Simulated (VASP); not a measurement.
# NdH2 (Fm-3m) in VASP: relaxation of cell and atoms with LDA

Aim: the relaxation of cell and atoms of NdH2 with LDA.

Program: VASP 6.6.1. These are calculated values, not measurements. Logs are shortened: lines on timing, memory, paths and dates and some standing lists are left out, and cuts for length are marked.

## (1) The cell of the first run

It takes space group Fm-3m (No. 225, cubic). Conventional cell: a = 5.470 Å, b = 5.470 Å, c = 5.470 Å, α = 90.00°, β = 90.00°, γ = 90.00°. Nd (site symmetry m-3m) has 8 H at 2.37 Å within 3.1 Å. H (site symmetry -43m) has 4 Nd at 2.37 Å and 6 H at 2.73 to 2.74 Å within 3.1 Å.

## (2) Relaxation of cell and atoms, LDA, collinear spin, ferromagnetic start

File INCAR:

```
ALGO = Normal
EDIFF = 1E-7
EDIFFG = -0.01
ENCUT = 600
GGA = CA
GGA_COMPAT = F
IBRION = 2
ISIF = 3
ISMEAR = -1
ISPIN = 2
LASPH = T
LCHARG = F
LMAXMIX = 6
LORBIT = 11
LREAL = F
LWAVE = F
MAGMOM = 3 0 0
NELM = 200
NELMIN = 4
NSW = 80
PREC = Accurate
SIGMA = 0.1
```

File KPOINTS:

```
k-points
0
Gamma
  5 5 5
```

File POSCAR:

```
NdH2
1.0
    0.0000000000      2.7350000000      2.7350000000
    2.7350000000      0.0000000000      2.7350000000
    2.7350000000      2.7350000000      0.0000000000
Nd H
1 2
Direct
    0.0000000000      0.0000000000      0.0000000000
    0.2500000000      0.2500000000      0.2500000000
    0.7500000000      0.7500000000      0.7500000000
```

Potentials or basis: VASP PAW PBE potentials, release 64 (Nd, H).

On the command line:

```
$ cat potpaw_PBE.64/Nd/POTCAR potpaw_PBE.64/H/POTCAR > POTCAR
$ mpirun -np 1 vasp_std > vasp.out
```

OUTCAR:

```text
EDIFF = 1E-7
   EDIFFG = -0.01
   ENCUT = 600
   GGA = CA
   IBRION = 2
   ISIF = 3
   ISMEAR = -1
   ISPIN = 2
   LASPH = T
   LORBIT = 11
   LREAL = F
   NELM = 200
   NELMIN = 4
   NSW = 80
   PREC = Accurate

 ion  position               nearest neighbor table
   1  0.000  0.000  0.000-
   2  0.250  0.250  0.250-
   3  0.750  0.750  0.750-

  LATTYP: Found a face centered cubic cell.
 ALAT       =     5.4700000000

  Lattice vectors:

 A1 = (   0.0000000000,   2.7350000000,   2.7350000000)
 A2 = (   2.7350000000,   0.0000000000,   2.7350000000)
 A3 = (   2.7350000000,   2.7350000000,   0.0000000000)

Analysis of symmetry for initial positions (statically):
=====================================================================
 Subroutine PRICEL returns:
 Original cell was already a primitive cell.

 Routine SETGRP: Setting up the symmetry group for a
 face centered cubic supercell.

 Subroutine GETGRP returns: Found 48 space group operations
 (whereof 48 operations were pure point group operations)
 out of a pool of 48 trial point group operations.

The static configuration has the point symmetry O_h .

Analysis of symmetry for dynamics (positions and initial velocities):
=====================================================================
 Subroutine PRICEL returns:
 Original cell was already a primitive cell.

 Routine SETGRP: Setting up the symmetry group for a
 face centered cubic supercell.

 Subroutine GETGRP returns: Found 48 space group operations
 (whereof 48 operations were pure point group operations)
 out of a pool of 48 trial point group operations.

The dynamic configuration has the point symmetry O_h .

Analysis of structural, dynamic, and magnetic symmetry:
=====================================================================
 Subroutine PRICEL returns:
 Original cell was already a primitive cell.

 Routine SETGRP: Setting up the symmetry group for a
 face centered cubic supercell.

 Subroutine GETGRP returns: Found 48 space group operations
 (whereof 48 operations were pure point group operations)
 out of a pool of 48 trial point group operations.

The overall configuration has the point symmetry O_h .

 Subroutine INISYM returns: Found 48 space group operations
 (whereof 48 operations are pure point group operations),
 and found     1 'primitive' translations

----------------------------------------------------------------------------------------

                                     Primitive cell

  volume of cell :      40.9168

  direct lattice vectors                    reciprocal lattice vectors
     0.000000000  2.735000000  2.735000000    -0.182815356  0.182815356  0.182815356
     2.735000000  0.000000000  2.735000000     0.182815356 -0.182815356  0.182815356
     2.735000000  2.735000000  0.000000000     0.182815356  0.182815356 -0.182815356

  length of vectors
     3.867874093  3.867874093  3.867874093     0.316645486  0.316645486  0.316645486

  position of ions in fractional coordinates (direct lattice)
     0.000000000  0.000000000  0.000000000
     0.250000000  0.250000000  0.250000000
     0.750000000  0.750000000  0.750000000

  ion indices of the primitive-cell ions
   primitive index   ion index
                 1           1
                 2           2
                 3           3

----------------------------------------------------------------------------------------

 KPOINTS: k-points

Automatic generation of k-mesh.
 Grid dimensions read from file:
 generate k-points for:    5    5    5

 Generating k-lattice:

  Cartesian coordinates                     Fractional coordinates (reciprocal lattice)
    -0.036563071  0.036563071  0.036563071     0.200000000  0.000000000  0.000000000
     0.036563071 -0.036563071  0.036563071     0.000000000  0.200000000  0.000000000
     0.036563071  0.036563071 -0.036563071     0.000000000  0.000000000  0.200000000

  Length of vectors
     0.063329097  0.063329097  0.063329097

  Shift w.r.t. Gamma in fractional coordinates (k-lattice)
     0.000000000  0.000000000  0.000000000

 Subroutine IBZKPT returns following result:
 ===========================================

 Found     10 irreducible k-points:

 Following reciprocal coordinates:
            Coordinates               Weight
  0.000000  0.000000  0.000000      1.000000
  0.200000  0.000000  0.000000      8.000000
  0.400000  0.000000  0.000000      8.000000
  0.200000  0.200000  0.000000      6.000000
  0.400000  0.200000  0.000000     24.000000
 -0.400000  0.200000  0.000000     24.000000
 -0.200000  0.200000  0.000000     12.000000
  0.400000  0.400000  0.000000      6.000000
 -0.400000  0.400000  0.000000     12.000000
 -0.400000  0.400000  0.200000     24.000000
   k-points           NKPTS =     10   k-points in BZ     NKDIM =     10   number of bands    NBANDS=     14
   number of dos      NEDOS =    301   number of ions     NIONS =      3
   total plane-waves  NPLWV =  32768
   dimension x,y,z NGX =    32 NGY =   32 NGZ =   32
   dimension x,y,z NGXF=    64 NGYF=   64 NGZF=   64
   ions per type =               1   2
   NGX,Y,Z   is equivalent  to a cutoff of  13.75, 13.75, 13.75 a.u.
   NGXF,Y,Z  is equivalent  to a cutoff of  27.51, 27.51, 27.51 a.u.
 SYSTEM =  unknown system
   PREC   = accura    normal or accurate (medium, high low for compatibility)
   ISTART =      0    job   : 0-new  1-cont  2-samecut
   ICHARG =      2    charge: 1-file 2-atom 10-const
   ISPIN  =      2    spin polarized calculation?
   LNONCOLLINEAR =      F non collinear calculations
   LSORBIT =      F    spin-orbit coupling
   LASPH  =      T    aspherical Exc in radial PAW
   ENCUT  =  600.0 eV  44.10 Ry    6.64 a.u.   7.73  7.73  7.73*2*pi/ulx,y,z
   NELM   =    200;   NELMIN=  4; NELMDL= -5     # of ELM steps
   EDIFF  = 0.1E-06   stopping-criterion for ELM
   LREAL  =      F    real-space projection
   EDIFFG = -.1E-01   stopping-criterion for IOM
   NSW    =     80    number of steps for IOM
   IBRION =      2    ionic relax: 0-MD 1-quasi-New 2-CG
   NFREE  =      1    steps in history (QN), initial steepest desc. (CG)
   ISIF   =      3    stress and relaxation
   ISYM   =      2    0-nonsym 1-usesym 2-fastsym
   POTIM  = 0.5000    time-step for ionic-motion
   TEBEG  =    0.0;   TEEND  =   0.0 temperature during run
   PSTRESS=    0.0 pullay stress
   NELECT =      16.0000    total number of electrons
   NUPDOWN=      -1.0000    fix difference up-down
   EMIN   =  10.00;   EMAX   =-10.00  energy-range for DOS
   EFERMI =   0.00;   METHOD = LEGACY
   ISMEAR =    -1;   SIGMA  =   0.10  broadening in eV -4-tet -1-fermi 0-gaus
   EFERMI_NEDOS =   21; number of points for ismear=-14 and -15
   IALGO  =     38    algorithm
   IMIX   =      4    mixing-type and parameters
     AMIX     =   0.40;   BMIX     =  1.00
     AMIX_MAG =   1.60;   BMIX_MAG =  1.00
  volume/ion in A,a.u.               =      13.64        92.04
  Fermi-wavevector in a.u.,A,eV,Ry     =   1.197147  2.262280 19.499340  1.433161
  Thomas-Fermi vector in A             =   2.333069
   LORBIT       =     11    0 simple, 1 ext, 2 COOP (PROOUT), +10 PAW based schemes
   GGA     = CA    functional components
   LHFCALC =     F    Hartree Fock is set to
   AEXX    =    0.0000 exact exchange contribution
   IVDW    =     0    specifies the selected vdW correction
   LEPSILON=     F    determine dielectric tensor
   LRPA    =     F    only Hartree local field effects (RPA)
 conjugate gradient relaxation of ions
 spin polarized calculation
  energy-cutoff  :      600.00
  volume of cell :       40.92
 maximum number of plane-waves:      1372
   NGX = 15   NGY = 15   NGZ = 15

--------------------------------------- Ionic step        1  -------------------------------------------

 number of electron      16.0000003 magnetization       3.5559778

 Free energy of the ion-electron system (eV)
  ---------------------------------------------------
  ext. energy  EPLUGINS =         0.00000000
  ---------------------------------------------------
  free energy    TOTEN  =       -15.43226663 eV

  energy without entropy =      -15.11453881  energy(sigma->0) =      -15.27340272

------------------------ aborting loop because EDIFF is reached ----------------------------------------

  FORCE on cell =-STRESS in cart. coord.  units (eV):
  Direction    XX          YY          ZZ          XY          YZ          ZX
  --------------------------------------------------------------------------------------
  -------------------------------------------------------------------------------------
  Total       -0.7174206     -0.7174206     -0.7174206      0.0000000     -0.0000000      0.0000000
  in kB      -28.0919863    -28.0919863    -28.0919863      0.0000000     -0.0000000      0.0000000
  external PRESSURE =     -28.0919863 kB  Pullay stress =       0.0000000 kB
[... 133 lines left out ...]
  energy  without entropy=      -15.1458868949  energy(sigma->0) =      -15.29869678

--------------------------------------- Ionic step        5  -------------------------------------------

 number of electron      15.9999997 magnetization       3.5059314

 Free energy of the ion-electron system (eV)
  ---------------------------------------------------
  ext. energy  EPLUGINS =         0.00000000
  ---------------------------------------------------
  free energy    TOTEN  =       -15.45153469 eV

  energy without entropy =      -15.14556660  energy(sigma->0) =      -15.29855064

 E-fermi :   3.8347     XC(G=0): -10.3697

 val. band max:        3.8215698718   @ k =  -0.4000   0.4000   0.2000
 cond. band min:       3.8462435929   @ k =   0.2000   0.0000   0.0000
 fundamental gap:      0.0246737212
 Fermi energy:         3.8346983328

 spin component 1

 k-point     1 :       0.0000    0.0000    0.0000
  band No.  band energies     occupation
      1     -33.0738      1.00000
      2     -13.9467      1.00000
      3     -13.9467      1.00000
      4     -13.9467      1.00000
      5      -2.9261      1.00000
      6       1.6590      1.00000
      7       3.7982      0.59030
      8       3.7982      0.59028
      9       3.7982      0.59027
     10       3.8965      0.35021
     11       3.8965      0.35019
     12       3.8965      0.35019
     13       5.1675      0.00000
     14       5.7547      0.00000
[... 137 lines left out ...]
 k-point    10 :      -0.4000    0.4000    0.2000
  band No.  band energies     occupation
      1     -32.9524      1.00000
      2     -14.7132      1.00000
      3     -14.4642      1.00000
      4     -14.2148      1.00000
      5      -0.0447      1.00000
      6       0.3029      1.00000
      7       3.1992      0.99827
      8       3.6061      0.90770
      9       3.6684      0.84066
     10       3.6914      0.80739
     11       4.0075      0.15083
     12       4.0161      0.14012
     13       4.0827      0.07727
     14       4.2192      0.02094
 Fermi energy:         3.8346983328

 spin component 2

 k-point     1 :       0.0000    0.0000    0.0000
  band No.  band energies     occupation
      1     -31.6990      1.00000
      2     -12.8468      1.00000
      3     -12.8468      1.00000
      4     -12.8468      1.00000
      5      -2.6652      1.00000
      6       2.0570      1.00000
      7       5.6355      0.00000
      8       5.6355      0.00000
      9       5.6355      0.00000
     10       5.6356      0.00000
     11       5.6356      0.00000
     12       5.6356      0.00000
     13       6.2444      0.00000
     14       6.2444      0.00000
[... 181 lines left out ...]
  FREE ENERGIE OF THE ION-ELECTRON SYSTEM (eV)
  ---------------------------------------------------
  free  energy   TOTEN  =       -15.4515346850 eV

  energy  without entropy=      -15.1455665988  energy(sigma->0) =      -15.29855064

 reached required accuracy - stopping structural energy minimisation

 total charge

# of ion       s       p       d       f       tot
--------------------------------------------------
    1        1.982   5.408   0.492   3.217  11.099
    2        0.539   0.006   0.000   0.000   0.545
    3        0.539   0.006   0.000   0.000   0.545
--------------------------------------------------
tot          3.060   5.420   0.492   3.217  12.189

 magnetization (x)

# of ion       s       p       d       f       tot
--------------------------------------------------
    1       -0.004  -0.102   0.069   3.123   3.085
    2       -0.013   0.001   0.000   0.000  -0.012
    3       -0.013   0.001   0.000   0.000  -0.012
--------------------------------------------------
tot         -0.030  -0.099   0.069   3.123   3.062
```

Run time: 75 s. Hardware: 1 thread of Intel Xeon (Emerald Rapids), shared host; peak memory 0.18 GiB.

What came out:

| Item | Value |
| --- | --- |
| Free energy | -15.4515 eV |
| Relaxed volume | 12.94 Å³/atom |
| Relaxed cell | a = 3.800 Å, b = 3.800 Å, c = 3.800 Å, α = 60.00°, β = 60.00°, γ = 60.00° |
| Space group after relaxing (to 0.1 Å) | Fm-3m (No. 225) |
| Energy gained by relaxing | 6.4 meV/atom |
| Ionic steps | 5 |
| Pressure after relaxing | 0.0 GPa |
| Net moment | 3.51 μB per cell |
| Site moments | Nd +3.08; H -0.01 μB |
| Valence electrons inside the program's atomic spheres | Nd 11.10; H 0.55 |

The path:
| step | energy change (eV) | largest force (eV/Å) | pressure (GPa) | volume (Å³) |
| --- | --- | --- | --- | --- |
| 1 | 0.0000 | 0.0000 | -2.81 | 40.92 |
| 2 | -0.0171 | 0.0000 | -1.01 | 39.52 |
| 3 | -0.0192 | 0.0000 | -0.20 | 38.90 |
| 4 | -0.0192 | 0.0000 | 0.13 | 38.75 |
| 5 | -0.0193 | 0.0000 | 0.01 | 38.81 |

Final structure:
```
Nd H
1.0
     0.00000    2.68726    2.68726
     2.68726    0.00000    2.68726
     2.68726    2.68726    0.00000
Nd H
1 2
Direct
  0.00000 0.00000 0.00000
  0.25000 0.25000 0.25000
  0.75000 0.75000 0.75000
```

Levels at points of the mesh, in eV from the Fermi level:
Spin up:
```csv
k point,band 8,band 9,band 10,band 11,band 12,band 13
"(0.00, 0.00, 0.00)",-0.04,-0.04,0.06,0.06,0.06,1.33
```
Spin down:
| k point | band 4 | band 5 | band 6 | band 7 | band 8 | band 9 |
| --- | --- | --- | --- | --- | --- | --- |
| (0.00, 0.00, 0.00) | -16.68 | -6.50 | -1.78 | 1.80 | 1.80 | 1.80 |

Caveat: the k points lie up to 0.40 Å⁻¹ apart in the final cell; the magnetic or orbital state may not be the lowest; the highest band is partly filled, so the run has too few bands; the PAW data sets were made with another functional, which shifts forces and pressure a little; spin-orbit coupling is left out, which moves the levels of the heavy elements; semilocal functionals describe open f shells poorly, which spoils levels, moments and volumes.
